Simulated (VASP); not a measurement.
Wanted: the native input for a VASP 6.6.1 run.

```yaml
Task: single point
Functional: PBEsol
Potentials_or_basis: VASP PAW PBE potentials, release 64 (Bi_d, O, Cl)
Cutoff: 520 eV
k_mesh: 2 × 2 × 2
Occupations: gaussian, width 0.1 eV
Spin: no spin polarisation
Dipole_correction: no
Further_INCAR_settings: LREAL = Auto; ALGO = Fast; EDIFF = 1e-07; NBANDS = 126
```

The structure of Bi8Cl8O7 (a cell with a defect) lies in POSCAR:

```
Bi8Cl8O7
1.0
    7.7979060000      0.0000000000      0.0000000000
    0.0000000000      7.7979060000      0.0000000000
    0.0000000000      0.0000000000      7.3869620000
Bi O Cl
8 7 8
Direct
    0.0039409298      0.2299342926      0.1840610524
    0.2454475599      0.0021030005      0.8233432093
    0.0020668369      0.7329158623      0.1544449531
    0.2690604375      0.4951648558      0.8156516847
    0.4973477495      0.2533667372      0.1763658727
    0.7434468946      0.0063882535      0.8334975867
    0.4928687266      0.7552708381      0.1663736730
    0.7656354155      0.4968709548      0.8459810677
    0.0003331664     -0.0038300026     -0.0001093819
    0.0295947399      0.4692976550     -0.0001322601
    0.2513677390      0.7463990974     -0.0128427627
    0.4915988985      0.0072112949      0.0000660623
    0.7524962471      0.2471952086      0.0128778245
    0.5026473774      0.4984836955     -0.0001767980
    0.7432915965      0.7556674830     -0.0002557208
   -0.0033105041      0.2437863447      0.6407533977
    0.2510139260     -0.0042693513      0.3526916749
    0.0003784349      0.7438303309      0.6588326839
    0.2549821709      0.5023601208      0.3592441656
    0.5028869289      0.2475422248      0.6472325159
    0.7407143661      0.0000688646      0.3490750325
    0.4980308816      0.7581427629      0.6509474396
    0.7547044040      0.4986024453      0.3409914658
```

These files were run (other wordings do the same):

INCAR

```
SYSTEM = Bi8Cl8O7
ALGO = Fast
EDIFF = 1E-7
ENCUT = 520
GGA = PS
ISIF = 2
ISMEAR = 0
LASPH = .TRUE.
LCHARG = .FALSE.
LREAL = Auto
LWAVE = .FALSE.
NBANDS = 126
NELM = 100
PREC = Accurate
SIGMA = 0.1
```

KPOINTS

```
k-points
0
G
  2 2 2
  0 0 0
```

Potentials or basis: VASP PAW PBE potentials, release 64 (Bi_d, O, Cl).

Launch:

```bash
$ cat potpaw_PBE.64/Bi_d/POTCAR potpaw_PBE.64/O/POTCAR potpaw_PBE.64/Cl/POTCAR > POTCAR
$ mpirun -np 1 vasp_std > vasp.out
```

Results of the run:

| Quantity | Value |
| --- | --- |
| Pressure | -0.9 GPa |
| Largest force | 1.373 eV/Å |
| Band gap on the k mesh | 0.66 eV, indirect (least direct gap 1.06 eV) |

Caveat: the k mesh is coarse (spacing up to 0.43 Å⁻¹), so the values aren't converged; the PAW data sets were made with another functional, which shifts forces and pressure a little; spin-orbit coupling is left out, which as a rule narrows the gap of such compounds by several tenths of an eV.

Run time: 7.5 min on 1 thread of Intel(R) Xeon(R) 6975P-C (Granite Rapids) (shared host), peak memory 0.62 GiB.
